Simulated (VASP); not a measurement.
**BeSe: a GW gap and what it depends on**

Aim: test the GW correction to the gap of BeSe. The starting structure is a measured crystal structure from the Crystallography Open Database. Cell and atoms stay as given.

Main program and level: VASP 6.6.1; GW on LDA orbitals, with plane waves and PAW data sets made for GW.

The database entry behind the starting cell differs from later determinations by our own check (about 1.3 % short), so it need not match the best structure at ambient conditions.

### Step 1. The structure

It takes space group F-43m (No. 216, cubic). Conventional cell: a = 5.070 Å, b = 5.070 Å, c = 5.070 Å, α = 90.00°, β = 90.00°, γ = 90.00°. Se has 4 Be at 2.20 Å nearest. Nearest to Be lie 4 Se at 2.20 Å. Farther neighbours and most contacts between anions are not listed.

Structure file:

```cif
data_structure
_symmetry_space_group_name_H-M 'F-43m'
_symmetry_Int_Tables_number 216
_cell_length_a 5.0700
_cell_length_b 5.0700
_cell_length_c 5.0700
_cell_angle_alpha 90.000
_cell_angle_beta 90.000
_cell_angle_gamma 90.000
_cell_volume 130.32
loop_
_atom_site_label
_atom_site_type_symbol
_atom_site_symmetry_multiplicity
_atom_site_Wyckoff_symbol
_atom_site_fract_x
_atom_site_fract_y
_atom_site_fract_z
_atom_site_occupancy
Se1 Se 4 c 0.25000 0.25000 0.25000 1
Be1 Be 4 a 0.00000 0.00000 0.00000 1
```

### Step 2. G0W0 (response cutoff 100 eV, 4×4×4 mesh)

It reads the orbitals and their derivatives (WAVECAR and WAVEDER) of a run with the empty bands, which follows a ground-state run; neither is shown.

Contents of INCAR:

```
SYSTEM = BeSe
PREC = Accurate
ENCUT = 300
ISMEAR = 0
SIGMA = 0.01
LREAL = .FALSE.
GGA = CA
NBANDS = 76
ALGO = EVGW0
NELMGW = 1
ENCUTGW = 100
NOMEGA = 40
PRECFOCK = Fast
NBANDSGW = 12
LWAVE = .FALSE.
LCHARG = .FALSE.
```

Contents of POSCAR:

```
BeSe
1.0
    0.0000000000      2.5350000000      2.5350000000
    2.5350000000      0.0000000000      2.5350000000
    2.5350000000      2.5350000000      0.0000000000
Se Be
1 1
Direct
    0.7500000000      0.7500000000      0.7500000000
    0.0000000000      0.0000000000      0.0000000000
```

Contents of KPOINTS:

```
Automatic mesh
0
Gamma
4 4 4
0 0 0
```

PAW data sets: Se_GW and Be_GW (LDA family, release 64).

Launch:

```
$ mpirun -np 4 vasp_std
```

The program printed:

```text
[banner, memory and clock lines left out]
running    4 mpi-ranks, on    1 nodes
 distrk:  each k-point on    4 cores,    1 groups
 distr:  one band on    1 cores,    4 groups

 POSCAR found type information on POSCAR SeBe
 POSCAR found :  2 types and       2 ions
|                                                                             |
|           W    W    AA    RRRRR   N    N  II  N    N   GGGG   !!!           |
|           W    W   A  A   R    R  NN   N  II  NN   N  G    G  !!!           |
|           W    W  A    A  R    R  N N  N  II  N N  N  G       !!!           |
|           W WW W  AAAAAA  RRRRR   N  N N  II  N  N N  G  GGG   !            |
|           WW  WW  A    A  R   R   N   NN  II  N   NN  G    G                |
|           W    W  A    A  R    R  N    N  II  N    N   GGGG   !!!           |
|                                                                             |
|     The default for ENCUTGWSOFT is different in this version of VASP.       |
|     please manually set ENCUTGWSOFT =100 in the INCAR file.                 |
|                                                                             |

 LDA part: xc-table for (Slater(with rela. corr.)+CA(PZ))
 , standard interpolation
 found WAVECAR, reading the header
 POSCAR, INCAR and KPOINTS ok, starting setup
 FFT: planning ... GRIDC
 FFT: planning ... GRID_SOFT
 FFT: planning ... GRID
 reading WAVECAR
 the WAVECAR file was read successfully
 initial charge from wavefunction
 available memory per node:    189.63 GB, setting MAXMEM to    194180

 The Fermi energy was updated, please check that it is located mid-gap
 values below the HOMO (VB) or above the LUMO (CB) will cause erroneous energies
 E-fermi :   4.6444

 calculate exact exchange contribution
 the WAVEDER file was read successfully
energies w=
    0.000    0.000    0.915    0.000    1.826    0.000    2.725    0.000
    3.611    0.000    4.479    0.000    5.329    0.000    6.160    0.000
    6.972    0.000    7.768    0.000    8.550    0.000    9.321    0.000
   10.084    0.000   10.844    0.000   11.604    0.000   12.370    0.000
   13.147    0.000   13.940    0.000   14.755    0.000   15.601    0.000
   16.485    0.000   17.418    0.000   18.410    0.000   19.478    0.000
   20.637    0.000   21.910    0.000   23.325    0.000   24.919    0.000
   26.741    0.000   28.855    0.000   31.354    0.000   34.368    0.000
   38.090    0.000   42.819    0.000   49.041    0.000   57.603    0.000
   70.120    0.000   90.109    0.000  126.935    0.000  216.683    0.000
 responsefunction array rank=      80
 LDA part: xc-table for (Slater(with rela. corr.)+CA(PZ))
 , standard interpolation

 min. memory requirement per mpi rank     56.3 MB, per node    225.1 MB

 allocating  10 responsefunctions rank=    80
 shmem allocating  40 responsefunctions rank=    80
 response function shared by NCSHMEM nodes    1
 Doing           10  frequencies on each core in blocks of           40
NQ=   1    0.0000    0.0000    0.0000,
|.........|.........|.........|.........|.........|.........|.........|.........
 performed         51000 updates of chi_q(r,r)
 total number of BLAS operations          1.74 Gflops
NQ=   2    0.2500    0.0000    0.0000,
|.........|.........|.........|.........|.........|.........|.........|.........
 performed        153000 updates of chi_q(r,r)
 total number of BLAS operations          5.53 Gflops
NQ=   3    0.5000    0.0000    0.0000,
|.........|.........|.........|.........|.........|.........|.........|.........
 performed        240000 updates of chi_q(r,r)
 total number of BLAS operations          9.60 Gflops
NQ=   4    0.2500    0.2500    0.0000,
|.........|.........|.........|.........|.........|.........|.........|.........
 performed        342000 updates of chi_q(r,r)
 total number of BLAS operations         14.33 Gflops
NQ=   5    0.5000    0.2500    0.0000,
|.........|.........|.........|.........|.........|.........|.........|.........
 performed        484000 updates of chi_q(r,r)
 total number of BLAS operations         20.58 Gflops
NQ=   6   -0.2500    0.2500    0.0000,
|.........|.........|.........|.........|.........|.........|.........|.........
 performed        612000 updates of chi_q(r,r)
 total number of BLAS operations         26.35 Gflops
NQ=   7    0.5000    0.5000    0.0000,
|.........|.........|.........|.........|.........|.........|.........|.........
 performed        688000 updates of chi_q(r,r)
 total number of BLAS operations         30.29 Gflops
NQ=   8   -0.2500    0.5000    0.2500,
|.........|.........|.........|.........|.........|.........|.........|.........
 performed        786000 updates of chi_q(r,r)
 total number of BLAS operations         33.95 Gflops
 resolving degeneracies of screened two electron integrals

 calculate QP shifts <psi_nk| G(iteration)W_0 |psi_nk>: iteration 1
 entering main loop
```

Elapsed: 7.8 s, on 4 MPI ranks of AMD EPYC 7R43, shared host; peak memory 0.39 GiB; 29 s of CPU time.

The logs omit lines about the potential files and the build; timing stands in the text.

OUTCAR, selected parts (step 2):

```text
ion  position               nearest neighbor table
   1  0.750  0.750  0.750-   2 2.20   2 2.20   2 2.20   2 2.20
   2  0.000  0.000  0.000-   1 2.20   1 2.20   1 2.20   1 2.20

  LATTYP: Found a face centered cubic cell.
 ALAT       =     5.0700000000

 Subroutine GETGRP returns: Found 24 space group operations
 (whereof 24 operations were pure point group operations)

The static configuration has the point symmetry T_d .

 Found      8 irreducible k-points:

   k-points           NKPTS =      8   k-points in BZ     NKDIM =     64   number of bands    NBANDS=     76

   dimension x,y,z NGX =    20 NGY =   20 NGZ =   20
   dimension x,y,z NGXF=    40 NGYF=   40 NGZF=   40

   ENCUT  =  300.0 eV  22.05 Ry    4.70 a.u.   5.06  5.06  5.06*2*pi/ulx,y,z

   NELECT =       8.0000    total number of electrons

  energy-cutoff  :      300.00
  volume of cell :       32.58
      direct lattice vectors                 reciprocal lattice vectors
     0.000000000  2.535000000  2.535000000    -0.197238659  0.197238659  0.197238659
     2.535000000  0.000000000  2.535000000     0.197238659 -0.197238659  0.197238659
     2.535000000  2.535000000  0.000000000     0.197238659  0.197238659 -0.197238659

 k-points in reciprocal lattice and weights: Automatic mesh
   0.00000000  0.00000000  0.00000000       0.016
   0.25000000  0.00000000  0.00000000       0.125
   0.50000000  0.00000000  0.00000000       0.062
   0.25000000  0.25000000  0.00000000       0.094
   0.50000000  0.25000000  0.00000000       0.375
  -0.25000000  0.25000000  0.00000000       0.188
   0.50000000  0.50000000  0.00000000       0.047
  -0.25000000  0.50000000  0.25000000       0.094

 E-fermi :   4.6444

 QP shifts <psi_nk| G(iteration)W_0 |psi_nk>: iteration 1
 for sc-GW calculations column KS-energies equals QP-energies in previous step
 and V_xc(KS)=  KS-energies - (<T + V_ion + V_H > + <T+V_H+V_ion>^1  + <V_x>^1)
 k-point   1 :       0.0000    0.0000    0.0000
  band No.  KS-energies  QP-energies   sigma(KS)   V_xc(KS)     V^pw_x(r,r')   Z            occupation Imag(sigma)
      1     -10.6392     -11.4207     -13.4543     -12.4047     -20.1465       0.7446       2.0000       1.4564
      2       3.4678       2.9487     -13.4652     -12.8120     -15.1137       0.7948       2.0000       0.0898
      3       3.4678       2.9487     -13.4652     -12.8120     -15.1137       0.7948       2.0000       0.0898
      4       3.4678       2.9487     -13.4652     -12.8120     -15.1137       0.7948       2.0000       0.0898
      5       7.9533       8.8531      -9.3198     -10.4540      -5.0248       0.7934       0.0000      -0.1122
      6       8.3820       9.1537      -9.2724     -10.2534      -4.9882       0.7866       0.0000      -0.1102
      7       8.3820       9.1537      -9.2724     -10.2534      -4.9882       0.7866       0.0000      -0.1102
      8       8.3820       9.1537      -9.2724     -10.2534      -4.9882       0.7866       0.0000      -0.1102
    ...

 k-point   2 :       0.2500    0.0000    0.0000
  band No.  KS-energies  QP-energies   sigma(KS)   V_xc(KS)     V^pw_x(r,r')   Z            occupation Imag(sigma)
      1     -10.0273     -10.6990     -13.5298     -12.6239     -20.0947       0.7414       2.0000       1.3513
      2      -0.1175      -0.8515     -12.4595     -11.5010     -14.9244       0.7657       2.0000       0.1382
      3       2.7935       2.2376     -13.1986     -12.4956     -14.9503       0.7907       2.0000       0.0931
      4       2.7935       2.2376     -13.1986     -12.4956     -14.9503       0.7907       2.0000       0.0931
      5       7.9641       8.7123      -9.2935     -10.2405      -5.0707       0.7900       0.0000      -0.1087
      6       9.3186      10.0980      -9.4040     -10.4035      -4.9332       0.7797       0.0000      -0.1253
      7       9.3186      10.0980      -9.4040     -10.4035      -4.9332       0.7797       0.0000      -0.1253
      8      11.9494      12.8073      -9.8418     -10.9631      -4.8592       0.7652       0.0000      -0.1891
    ...

 k-point   3 :       0.5000    0.0000    0.0000
  band No.  KS-energies  QP-energies   sigma(KS)   V_xc(KS)     V^pw_x(r,r')   Z            occupation Imag(sigma)
      1      -9.1814      -9.7235     -13.8055     -13.0702     -20.1391       0.7374       2.0000       1.1962
      2      -2.5593      -3.4468     -11.9787     -10.7736     -15.3846       0.7364       2.0000       0.2447
      3       2.3167       1.7197     -13.1315     -12.3739     -15.0311       0.7879       2.0000       0.0987
      4       2.3167       1.7197     -13.1315     -12.3739     -15.0311       0.7879       2.0000       0.0987
      5       7.8585       8.5484      -9.3861     -10.2584      -5.1900       0.7909       0.0000      -0.1077
      6       9.3515      10.0697      -9.1480     -10.0639      -4.7124       0.7840       0.0000      -0.1247
      7       9.3515      10.0697      -9.1480     -10.0639      -4.7124       0.7840       0.0000      -0.1247
      8      13.3395      13.8734      -8.1553      -8.8535      -2.7465       0.7648       0.0000      -0.2636
    ...

 k-point   4 :       0.2500    0.2500    0.0000
  band No.  KS-energies  QP-energies   sigma(KS)   V_xc(KS)     V^pw_x(r,r')   Z            occupation Imag(sigma)
      1      -9.8229     -10.4634     -13.5566     -12.6968     -20.0743       0.7450       2.0000       1.3112
      2       0.4212      -0.2872     -12.7743     -11.8559     -15.1000       0.7713       2.0000       0.1265
      3       1.6999       1.0701     -12.8178     -12.0116     -14.7978       0.7812       2.0000       0.1034
      4       1.6999       1.0701     -12.8178     -12.0116     -14.7978       0.7812       2.0000       0.1034
      5       7.0700       7.7017      -8.8822      -9.6764      -4.8580       0.7954       0.0000      -0.0999
      6       9.2223       9.8294      -8.9627      -9.7318      -4.5773       0.7893       0.0000      -0.1245
      7      11.5358      12.4115      -9.8992     -11.0412      -4.9405       0.7668       0.0000      -0.1761
      8      11.5358      12.4115      -9.8992     -11.0412      -4.9405       0.7668       0.0000      -0.1761
    ...

[... 4 further parts left out ...]
```

G0W0 (response cutoff 100 eV, 4×4×4 mesh): the quasiparticle gap on this mesh is 3.399 eV, +1.046 eV from the LDA gap on the same points, with 76 bands.

### Step 3. G0W0 (response cutoff 160 eV, 4×4×4 mesh)

It reads the orbitals and their derivatives (WAVECAR and WAVEDER) of a run with the empty bands, which follows a ground-state run; neither is shown.

INCAR, as its differences from that of step 2:

```diff
@@ -7,6 +7,6 @@
 GGA = CA
-NBANDS = 76
+NBANDS = 152
 ALGO = EVGW0
 NELMGW = 1
-ENCUTGW = 100
+ENCUTGW = 160
 NOMEGA = 40
```

POSCAR is that of step 2.

KPOINTS is that of step 2.

Launch:

```
$ mpirun -np 4 vasp_std
```

The program printed:

```text
[banner, memory and clock lines left out]
running    4 mpi-ranks, on    1 nodes
[...]
|                                                                             |
|           W    W    AA    RRRRR   N    N  II  N    N   GGGG   !!!           |
|           W    W   A  A   R    R  NN   N  II  NN   N  G    G  !!!           |
|           W    W  A    A  R    R  N N  N  II  N N  N  G       !!!           |
|           W WW W  AAAAAA  RRRRR   N  N N  II  N  N N  G  GGG   !            |
|           WW  WW  A    A  R   R   N   NN  II  N   NN  G    G                |
|           W    W  A    A  R    R  N    N  II  N    N   GGGG   !!!           |
|                                                                             |
|     The default for ENCUTGWSOFT is different in this version of VASP.       |
|     please manually set ENCUTGWSOFT =160 in the INCAR file.                 |
|                                                                             |

 LDA part: xc-table for (Slater(with rela. corr.)+CA(PZ))
[...]
total number of BLAS operations         95.90 Gflops
NQ=   4    0.2500    0.2500    0.0000,
|.........|.........|.........|.........|.........|.........|.........|.........
 performed        695000 updates of chi_q(r,r)
 total number of BLAS operations        132.68 Gflops
NQ=   5    0.5000    0.2500    0.0000,
|.........|.........|.........|.........|.........|.........|.........|.........
 performed        982000 updates of chi_q(r,r)
 total number of BLAS operations        183.72 Gflops
NQ=   6   -0.2500    0.2500    0.0000,
|.........|.........|.........|.........|.........|.........|.........|.........
 performed       1240000 updates of chi_q(r,r)
 total number of BLAS operations        226.55 Gflops
NQ=   7    0.5000    0.5000    0.0000,
|.........|.........|.........|.........|.........|.........|.........|.........
 performed       1396000 updates of chi_q(r,r)
 total number of BLAS operations        254.63 Gflops
NQ=   8   -0.2500    0.5000    0.2500,
|.........|.........|.........|.........|.........|.........|.........|.........
 performed       1595000 updates of chi_q(r,r)
 total number of BLAS operations        293.53 Gflops
 resolving degeneracies of screened two electron integrals

 calculate QP shifts <psi_nk| G(iteration)W_0 |psi_nk>: iteration 1
 entering main loop
[key lines of the parts left out:]
E-fermi :   4.6444
```

Run time: 15 s. Hardware: 4 MPI ranks; peak memory 0.54 GiB; 59 s of CPU time.

OUTCAR, selected parts (step 3):

```text
 QP shifts <psi_nk| G(iteration)W_0 |psi_nk>: iteration 1
 for sc-GW calculations column KS-energies equals QP-energies in previous step
 and V_xc(KS)=  KS-energies - (<T + V_ion + V_H > + <T+V_H+V_ion>^1  + <V_x>^1)
 k-point   1 :       0.0000    0.0000    0.0000
  band No.  KS-energies  QP-energies   sigma(KS)   V_xc(KS)     V^pw_x(r,r')   Z            occupation Imag(sigma)
      1     -10.6392     -11.6128     -13.7149     -12.4047     -20.1465       0.7431       2.0000       1.4449
      2       3.4678       2.7065     -13.7718     -12.8120     -15.1137       0.7932       2.0000       0.0945
      3       3.4678       2.7065     -13.7718     -12.8120     -15.1137       0.7932       2.0000       0.0945
      4       3.4678       2.7065     -13.7718     -12.8120     -15.1137       0.7932       2.0000       0.0945
      5       7.9533       8.7053      -9.5058     -10.4540      -5.0248       0.7931       0.0000      -0.1043
      6       8.3820       9.0411      -9.4147     -10.2534      -4.9882       0.7858       0.0000      -0.1021
      7       8.3820       9.0411      -9.4147     -10.2534      -4.9882       0.7858       0.0000      -0.1021
      8       8.3820       9.0411      -9.4147     -10.2534      -4.9882       0.7858       0.0000      -0.1021
    ...

[... 1 part as in an earlier step ...]

[... 2 further parts left out ...]
[key lines of the parts left out:]
E-fermi :   4.6444
```

G0W0 (response cutoff 160 eV, 4×4×4 mesh): the quasiparticle gap on this mesh is 3.558 eV, +1.205 eV from the LDA gap on the same points, with 152 bands.

[end of part 1 of 2]

[Lines on the potential files, build, host, timing and source positions are cut from VASP's logs without a mark.]

[Logs are printed without paths, hosts, clocks, repeated set-up lines and the standing remarks that a program may print on its own settings, such as how far it seeks lower states.]

[Hosts, paths, dates, database ids (printed as entryN), source tags and the programs' standing remarks are cut or masked in the printed files.]
